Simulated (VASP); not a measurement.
# LiHPd (P4/mmm) in VASP: further runs

Runs on LiHPd. Level: r2SCAN. Tasks: single point.

All numbers are computed with VASP 6.6.1; they aren't measurements. Logs are shortened: lines on timing, memory, paths and dates and some standing lists are left out, and cuts for length are marked.

## 1. The cell of the first run

Symmetry: P4/mmm, No. 123, tetragonal system. Conventional cell: a = 2.779 Å, b = 2.779 Å, c = 3.904 Å, α = 90.00°, β = 90.00°, γ = 90.00°. Li (site symmetry 4/mmm) has 2 H at 1.95 Å within 2.6 Å. H (site symmetry 4/mmm) has 2 Li at 1.95 Å and 4 Pd at 1.97 Å within 2.6 Å. Pd (site symmetry 4/mmm) has 4 H at 1.97 Å within 2.6 Å.

## 2. Single point, r2SCAN

POSCAR

```
LiHPd
1.0
    2.7794667000      0.0000000000      0.0000000000
    0.0000000000      2.7794667000      0.0000000000
    0.0000000000      0.0000000000      3.9043154300
Li H Pd
1 1 1
Direct
    0.5000000000      0.5000000000      0.5000000000
    0.5000000000      0.5000000000      0.0000000000
    0.0000000000      0.0000000000      0.0000000000
```

INCAR.step1

```
  ALGO = Normal
  EDIFF = 1E-5
  ENCUT = 830
  GGA = PE
  GGA_COMPAT = F
  ISMEAR = 0
  LASPH = T
  LCHARG = F
  LREAL = F
  LWAVE = T
  NBANDS = 18
  NELM = 120
  PREC = Accurate
  SIGMA = 0.1
```

INCAR.step2

```
  ALGO = Normal
  EDIFF = 1E-6
  ENCUT = 830
  GGA_COMPAT = F
  ISIF = 2
  ISMEAR = 0
  ISTART = 1
  LASPH = T
  LCHARG = T
  LELF = T
  LMIXTAU = T
  LREAL = F
  LVHAR = T
  LWAVE = F
  METAGGA = R2SCAN
  NBANDS = 18
  NELM = 120
  PREC = Accurate
  SIGMA = 0.1
```

KPOINTS

```
k-points
0
Gamma
  2 2 2
```

Potentials or basis: VASP PAW PBE potentials, release 64 (Li_sv, H, Pd_sv_GW).

Command:

```bash
cat potpaw_PBE.64/Li_sv/POTCAR potpaw_PBE.64/H/POTCAR potpaw_PBE.64/Pd_sv_GW/POTCAR > POTCAR
cp INCAR.step1 INCAR
mpirun -np 1 vasp_std > vasp.out
cp INCAR.step2 INCAR
mpirun -np 1 vasp_std > vasp.out
```

OUTCAR:

```text
EDIFF = 1E-6
   ENCUT = 830
   ISIF = 2
   ISMEAR = 0
   ISTART = 1
   LASPH = T
   LREAL = F
   METAGGA = R2SCAN
   NELM = 120
   PREC = Accurate

 ion  position               nearest neighbor table
   1  0.500  0.500  0.500-
   2  0.500  0.500  0.000-
   3  0.000  0.000  0.000-

  LATTYP: Found a simple tetragonal cell.
 ALAT       =     2.7794667000
 C/A-ratio  =     1.4046994807

  Lattice vectors:

 A1 = (   2.7794667000,   0.0000000000,   0.0000000000)
 A2 = (   0.0000000000,   2.7794667000,   0.0000000000)
 A3 = (   0.0000000000,   0.0000000000,   3.9043154300)

Analysis of symmetry for initial positions (statically):
=====================================================================
 Subroutine PRICEL returns:
 Original cell was already a primitive cell.

 Routine SETGRP: Setting up the symmetry group for a
 simple tetragonal supercell.

 Subroutine GETGRP returns: Found 16 space group operations
 (whereof 16 operations were pure point group operations)
 out of a pool of 16 trial point group operations.

The static configuration has the point symmetry D_4h.

Analysis of symmetry for dynamics (positions and initial velocities):
=====================================================================
 Subroutine PRICEL returns:
 Original cell was already a primitive cell.

 Routine SETGRP: Setting up the symmetry group for a
 simple tetragonal supercell.

 Subroutine GETGRP returns: Found 16 space group operations
 (whereof 16 operations were pure point group operations)
 out of a pool of 16 trial point group operations.

The dynamic configuration has the point symmetry D_4h.

 Subroutine INISYM returns: Found 16 space group operations
 (whereof 16 operations are pure point group operations),
 and found     1 'primitive' translations

----------------------------------------------------------------------------------------

                                     Primitive cell

  volume of cell :      30.1625

  direct lattice vectors                    reciprocal lattice vectors
     2.779466700  0.000000000  0.000000000     0.359781249  0.000000000  0.000000000
     0.000000000  2.779466700  0.000000000     0.000000000  0.359781249  0.000000000
     0.000000000  0.000000000  3.904315430     0.000000000  0.000000000  0.256126847

  length of vectors
     2.779466700  2.779466700  3.904315430     0.359781249  0.359781249  0.256126847

  position of ions in fractional coordinates (direct lattice)
     0.500000000  0.500000000  0.500000000
     0.500000000  0.500000000  0.000000000
     0.000000000  0.000000000  0.000000000

  ion indices of the primitive-cell ions
   primitive index   ion index
                 1           1
                 2           2
                 3           3

----------------------------------------------------------------------------------------

 KPOINTS: k-points

Automatic generation of k-mesh.
 Grid dimensions read from file:
 generate k-points for:    2    2    2

 Generating k-lattice:

  Cartesian coordinates                     Fractional coordinates (reciprocal lattice)
     0.179890624  0.000000000  0.000000000     0.500000000  0.000000000  0.000000000
     0.000000000  0.179890624  0.000000000     0.000000000  0.500000000  0.000000000
     0.000000000  0.000000000  0.128063423     0.000000000  0.000000000  0.500000000

  Length of vectors
     0.179890624  0.179890624  0.128063423

  Shift w.r.t. Gamma in fractional coordinates (k-lattice)
     0.000000000  0.000000000  0.000000000

 Subroutine IBZKPT returns following result:
 ===========================================

 Found      6 irreducible k-points:

 Following reciprocal coordinates:
            Coordinates               Weight
  0.000000  0.000000  0.000000      1.000000
  0.500000  0.000000  0.000000      2.000000
  0.500000  0.500000  0.000000      1.000000
  0.000000  0.000000  0.500000      1.000000
  0.500000  0.000000  0.500000      2.000000
  0.500000  0.500000  0.500000      1.000000
   k-points           NKPTS =      6   k-points in BZ     NKDIM =      6   number of bands    NBANDS=     18
   number of dos      NEDOS =    301   number of ions     NIONS =      3
   total plane-waves  NPLWV =  31360
   dimension x,y,z NGX =    28 NGY =   28 NGZ =   40
   dimension x,y,z NGXF=    56 NGYF=   56 NGZF=   80
   ions per type =               1   1   1
   NGX,Y,Z   is equivalent  to a cutoff of  16.75, 16.75, 17.03 a.u.
   NGXF,Y,Z  is equivalent  to a cutoff of  33.49, 33.49, 34.06 a.u.
 SYSTEM =  unknown system
   PREC   = accura    normal or accurate (medium, high low for compatibility)
   ISTART =      1    job   : 0-new  1-cont  2-samecut
   ICHARG =      0    charge: 1-file 2-atom 10-const
   ISPIN  =      1    spin polarized calculation?
   LNONCOLLINEAR =      F non collinear calculations
   LSORBIT =      F    spin-orbit coupling
   LASPH  =      T    aspherical Exc in radial PAW
   ENCUT  =  830.0 eV  61.00 Ry    7.81 a.u.   6.53  6.53  9.17*2*pi/ulx,y,z
   NELM   =    120;   NELMIN=  2; NELMDL=  0     # of ELM steps
   EDIFF  = 0.1E-05   stopping-criterion for ELM
   LREAL  =      F    real-space projection
   EDIFFG = 0.1E-04   stopping-criterion for IOM
   NSW    =      0    number of steps for IOM
   IBRION =     -1    ionic relax: 0-MD 1-quasi-New 2-CG
   NFREE  =      0    steps in history (QN), initial steepest desc. (CG)
   ISIF   =      2    stress and relaxation
   ISYM   =      2    0-nonsym 1-usesym 2-fastsym
   POTIM  = 0.5000    time-step for ionic-motion
   TEBEG  =    0.0;   TEEND  =   0.0 temperature during run
   PSTRESS=    0.0 pullay stress
   NELECT =      22.0000    total number of electrons
   NUPDOWN=      -1.0000    fix difference up-down
   EMIN   =  10.00;   EMAX   =-10.00  energy-range for DOS
   EFERMI =   0.00;   METHOD = LEGACY
   ISMEAR =     0;   SIGMA  =   0.10  broadening in eV -4-tet -1-fermi 0-gaus
   EFERMI_NEDOS =   21; number of points for ismear=-14 and -15
   IALGO  =     38    algorithm
   IMIX   =      4    mixing-type and parameters
     AMIX     =   0.40;   BMIX     =  1.00
     AMIX_MAG =   1.60;   BMIX_MAG =  1.00
  volume/ion in A,a.u.               =      10.05        67.85
  Fermi-wavevector in a.u.,A,eV,Ry     =   1.473646  2.784787 29.546846  2.171632
  Thomas-Fermi vector in A             =   2.588514
   LORBIT       =      0    0 simple, 1 ext, 2 COOP (PROOUT), +10 PAW based schemes
   METAGGA = R2SCAN    functional components
   LHFCALC =     F    Hartree Fock is set to
   AEXX    =    0.0000 exact exchange contribution
   IVDW    =     0    specifies the selected vdW correction
   LEPSILON=     F    determine dielectric tensor
   LRPA    =     F    only Hartree local field effects (RPA)
 non-spin polarized calculation
 Gauss-broadening in eV      SIGMA  =   0.10
  energy-cutoff  :      830.00
  volume of cell :       30.16
 maximum number of plane-waves:      1666
 NGX is ok and might be reduce to    28
   NGX = 13   NGY = 13   NGZ = 19

 number of electron      22.0000001 magnetization

 Free energy of the ion-electron system (eV)
  ---------------------------------------------------
  ext. energy  EPLUGINS =         0.00000000
  ---------------------------------------------------
  free energy    TOTEN  =       -27.97122708 eV

  energy without entropy =      -27.95712234  energy(sigma->0) =      -27.96417471

 E-fermi :   5.7094     XC(G=0): -11.7208

 val. band max:        5.7093862090   @ k =   0.5000   0.0000   0.5000
 cond. band min:       6.8819394668   @ k =   0.5000   0.0000   0.0000
 fundamental gap:      1.1725532578
 Fermi energy:         5.7093862090

 k-point     1 :       0.0000    0.0000    0.0000
  band No.  band energies     occupation
      1     -81.2002      2.00000
      2     -46.1526      2.00000
      3     -46.1526      2.00000
      4     -45.9381      2.00000
      5     -41.8732      2.00000
      6      -4.0538      2.00000
[... 10 lines left out ...]
     17      21.7174      0.00000
     18      25.4774      0.00000

 k-point     2 :       0.5000    0.0000    0.0000
  band No.  band energies     occupation
      1     -81.1822      2.00000
      2     -46.3730      2.00000
      3     -46.1330      2.00000
      4     -45.9172      2.00000
      5     -41.8536      2.00000
      6      -0.1602      2.00000
[... 10 lines left out ...]
     17      22.1742      0.00000
     18      22.3596      0.00000

 k-point     3 :       0.5000    0.5000    0.0000
  band No.  band energies     occupation
      1     -81.1646      2.00000
      2     -46.3430      2.00000
      3     -46.3430      2.00000
      4     -45.8972      2.00000
      5     -41.8378      2.00000
      6      -2.8814      2.00000
[... 10 lines left out ...]
     17      17.0272      0.00000
     18      20.5637      0.00000

 k-point     4 :       0.0000    0.0000    0.5000
  band No.  band energies     occupation
      1     -81.2001      2.00000
      2     -46.1524      2.00000
      3     -46.1524      2.00000
      4     -45.9432      2.00000
      5     -41.8701      2.00000
      6      -3.9526      2.00000
[... 10 lines left out ...]
     17      20.1163      0.00000
     18      20.3031      0.00000

 k-point     5 :       0.5000    0.0000    0.5000
  band No.  band energies     occupation
      1     -81.1821      2.00000
      2     -46.3720      2.00000
      3     -46.1329      2.00000
      4     -45.9205      2.00000
      5     -41.8543      2.00000
      6      -0.2275      2.00000
[... 10 lines left out ...]
     17      22.7256      0.00000
     18      24.4585      0.00000

 k-point     6 :       0.5000    0.5000    0.5000
  band No.  band energies     occupation
      1     -81.1645      2.00000
      2     -46.3427      2.00000
      3     -46.3427      2.00000
      4     -45.9003      2.00000
      5     -41.8371      2.00000
      6      -2.9879      2.00000
[... 10 lines left out ...]
     17      15.3474      0.00000
     18      16.2919      0.00000

------------------------ aborting loop because EDIFF is reached ----------------------------------------

  FORCE on cell =-STRESS in cart. coord.  units (eV):
  Direction    XX          YY          ZZ          XY          YZ          ZX
  --------------------------------------------------------------------------------------
  -------------------------------------------------------------------------------------
  Total        1.0319747      1.0319747      1.2566928      0.0000000      0.0000000     -0.0000000
  in kB       54.8165615     54.8165615     66.7531651      0.0000000      0.0000000     -0.0000000
  external PRESSURE =      58.7954293 kB  Pullay stress =       0.0000000 kB

 VOLUME and BASIS-vectors are now :
 -----------------------------------------------------------------------------
  energy-cutoff  :      830.00
  volume of cell :       30.16
      direct lattice vectors                 reciprocal lattice vectors
     2.779466700  0.000000000  0.000000000     0.359781249  0.000000000  0.000000000
     0.000000000  2.779466700  0.000000000     0.000000000  0.359781249  0.000000000
     0.000000000  0.000000000  3.904315430     0.000000000  0.000000000  0.256126847

 POSITION                                       TOTAL-FORCE (eV/Angst)
 -----------------------------------------------------------------------------------
      1.38973      1.38973      1.95216         0.000000      0.000000      0.000000
      1.38973      1.38973      0.00000         0.000000      0.000000      0.000000
      0.00000      0.00000      0.00000         0.000000      0.000000      0.000000
 -----------------------------------------------------------------------------------
    total drift:                                0.000000      0.000000     -0.000000

  FREE ENERGIE OF THE ION-ELECTRON SYSTEM (eV)
  ---------------------------------------------------
  free  energy   TOTEN  =       -27.9712270803 eV

  energy  without entropy=      -27.9571223407  energy(sigma->0) =      -27.96417471
```

Run time: 38 s. Hardware: 1 thread of AMD EPYC 7R13 (Zen 3), shared host; peak memory 0.16 GiB.

What came out:

```yaml
Free_energy: -27.9712 eV
Pressure: 5.9 GPa
Band_gap_on_the_k_mesh: zero (band 11 reaches 10.17 eV, above the bottom of band 12 at 4.01 eV)
```

Levels at points of the mesh, in eV from the Fermi level:
```tsv
k point	band 7	band 8	band 9	band 10	band 11	band 12	band 13	band 14	band 15	band 16
(0.00, 0.00, 0.00)	-5.00	-4.40	-2.04	-2.04	-1.70	1.68	5.75	10.91	10.91	15.51
(0.50, 0.00, 0.00)	-5.01	-4.26	-3.68	-3.15	-1.84	1.17	6.97	8.29	9.30	11.61
(0.50, 0.50, 0.00)	-3.51	-3.51	-2.63	-0.63	1.88	1.88	4.67	6.63	8.40	11.32
(0.00, 0.00, 0.50)	-4.97	-2.39	-2.39	-2.18	-2.18	-1.70	10.68	13.40	13.90	13.90
(0.50, 0.00, 0.50)	-4.78	-4.56	-3.13	-1.93	-1.93	0.00	3.44	7.39	11.89	15.99
(0.50, 0.50, 0.50)	-4.07	-4.07	-1.79	-0.63	4.46	4.66	4.66	6.08	7.03	7.03
```

Caveat: the k points lie up to 1.13 Å⁻¹ apart; the PAW data sets were made with another functional, which shifts forces and pressure a little.

## 3. Single point, r2SCAN

POSCAR is that of step 2.

INCAR.step1

```
SYSTEM = LiHPd
ALGO = Normal
EDIFF = 1E-5
ENCUT = 830
GGA = PE
GGA_COMPAT = .False.
ISMEAR = 0
LASPH = .True.
LCHARG = .False.
LREAL = .False.
LWAVE = .True.
NBANDS = 18
NELM = 120
PREC = Accurate
SIGMA = 0.1
```

INCAR.step2

```
SYSTEM = LiHPd
ALGO = Normal
EDIFF = 1E-6
ENCUT = 830
GGA_COMPAT = .False.
ISIF = 2
ISMEAR = 0
ISTART = 1
LASPH = .True.
LCHARG = .False.
LMIXTAU = .True.
LREAL = .False.
LWAVE = .False.
METAGGA = R2SCAN
NBANDS = 18
NELM = 120
PREC = Accurate
SIGMA = 0.1
```

KPOINTS

```
k-points
0
Gamma
  4 4 2
  0 0 0
```

Potentials or basis: VASP PAW PBE potentials, release 64 (Li_sv, H, Pd_sv_GW).

Command:

```bash
cat potpaw_PBE.64/Li_sv/POTCAR potpaw_PBE.64/H/POTCAR potpaw_PBE.64/Pd_sv_GW/POTCAR > POTCAR
cp INCAR.step1 INCAR
mpirun -np 1 vasp_std > vasp.out
cp INCAR.step2 INCAR
mpirun -np 1 vasp_std > vasp.out
```

OUTCAR:

```text
SYSTEM = LiHPd
   EDIFF = 1E-6
   ENCUT = 830
   ISIF = 2
   ISMEAR = 0
   ISTART = 1
   LASPH = .True.
   LREAL = .False.
   METAGGA = R2SCAN
   NELM = 120
   PREC = Accurate

 ion  position               nearest neighbor table
   1  0.500  0.500  0.500-
   2  0.500  0.500  0.000-
   3  0.000  0.000  0.000-

  LATTYP: Found a simple tetragonal cell.
 ALAT       =     2.7794667000
[... 429 lines left out ...]
     18      16.3033      0.00000

------------------------ aborting loop because EDIFF is reached ----------------------------------------

  FORCE on cell =-STRESS in cart. coord.  units (eV):
  Direction    XX          YY          ZZ          XY          YZ          ZX
  --------------------------------------------------------------------------------------
  -------------------------------------------------------------------------------------
  Total       -0.2069857     -0.2069857      0.9230704      0.0000000      0.0000000      0.0000000
  in kB      -10.9946933    -10.9946933     49.0317679      0.0000000      0.0000000      0.0000000
  external PRESSURE =       9.0141271 kB  Pullay stress =       0.0000000 kB

 VOLUME and BASIS-vectors are now :
 -----------------------------------------------------------------------------
  energy-cutoff  :      830.00
  volume of cell :       30.16
      direct lattice vectors                 reciprocal lattice vectors
     2.779466700  0.000000000  0.000000000     0.359781249  0.000000000  0.000000000
     0.000000000  2.779466700  0.000000000     0.000000000  0.359781249  0.000000000
     0.000000000  0.000000000  3.904315430     0.000000000  0.000000000  0.256126847

 POSITION                                       TOTAL-FORCE (eV/Angst)
 -----------------------------------------------------------------------------------
      1.38973      1.38973      1.95216         0.000000      0.000000      0.000000
      1.38973      1.38973      0.00000         0.000000      0.000000      0.000000
      0.00000      0.00000      0.00000         0.000000      0.000000      0.000000
 -----------------------------------------------------------------------------------
    total drift:                               -0.000000      0.000000     -0.000000

  FREE ENERGIE OF THE ION-ELECTRON SYSTEM (eV)
  ---------------------------------------------------
  free  energy   TOTEN  =       -28.4089729077 eV

  energy  without entropy=      -28.4033549392  energy(sigma->0) =      -28.40616392
```

OUTCAR.step1:

```text
SYSTEM = LiHPd
   EDIFF = 1E-5
   ENCUT = 830
   GGA = PE
   ISMEAR = 0
[... 464 lines left out ...]
      1.38973      1.38973      1.95216         0.000000      0.000000      0.000000
      1.38973      1.38973      0.00000         0.000000      0.000000      0.000000
      0.00000      0.00000      0.00000         0.000000      0.000000      0.000000
 -----------------------------------------------------------------------------------
    total drift:                               -0.000000      0.000000     -0.000000

  FREE ENERGIE OF THE ION-ELECTRON SYSTEM (eV)
  ---------------------------------------------------
  free  energy   TOTEN  =       -10.1279658146 eV

  energy  without entropy=      -10.1222896158  energy(sigma->0) =      -10.12512772
```

Wall time 60 s (1 thread of Intel Xeon Platinum 8488C (Sapphire Rapids), shared host); peak memory 0.2 GiB.

Results:

```
Free energy            : -28.4090 eV
Pressure               : 0.9 GPa
Band gap on the k mesh : zero (band 11 reaches 10.14 eV, above the bottom of band 12 at 3.94 eV)
```

Stress tensor (GPa, compression positive):
```
-1.10  0.00  0.00
 0.00 -1.10  0.00
 0.00  0.00  4.90
```

Levels at points of the mesh, in eV from the Fermi level:
| k point | band 8 | band 9 | band 10 | band 11 | band 12 | band 13 | band 14 | band 15 |
| --- | --- | --- | --- | --- | --- | --- | --- | --- |
| (0.00, 0.00, 0.00) | -4.21 | -1.88 | -1.88 | -1.47 | 1.86 | 6.05 | 11.23 | 11.23 |
| (0.50, 0.00, 0.00) | -4.10 | -3.51 | -2.90 | -1.68 | 1.43 | 7.24 | 8.42 | 9.55 |
| (0.50, 0.50, 0.00) | -3.36 | -2.50 | -0.38 | 2.06 | 2.06 | 4.94 | 6.97 | 8.76 |
| (0.00, 0.00, 0.50) | -2.31 | -2.11 | -2.01 | -2.01 | -1.46 | 10.95 | 13.79 | 14.29 |
| (0.50, 0.00, 0.50) | -4.40 | -2.87 | -1.83 | -1.76 | 0.30 | 3.69 | 7.62 | 12.12 |
| (0.50, 0.50, 0.50) | -3.91 | -1.70 | -0.38 | 4.73 | 4.85 | 4.85 | 6.44 | 7.25 |

Caveat: the k points lie up to 0.80 Å⁻¹ apart; the PAW data sets were made with another functional, which shifts forces and pressure a little.

[end of part 1 of 2]
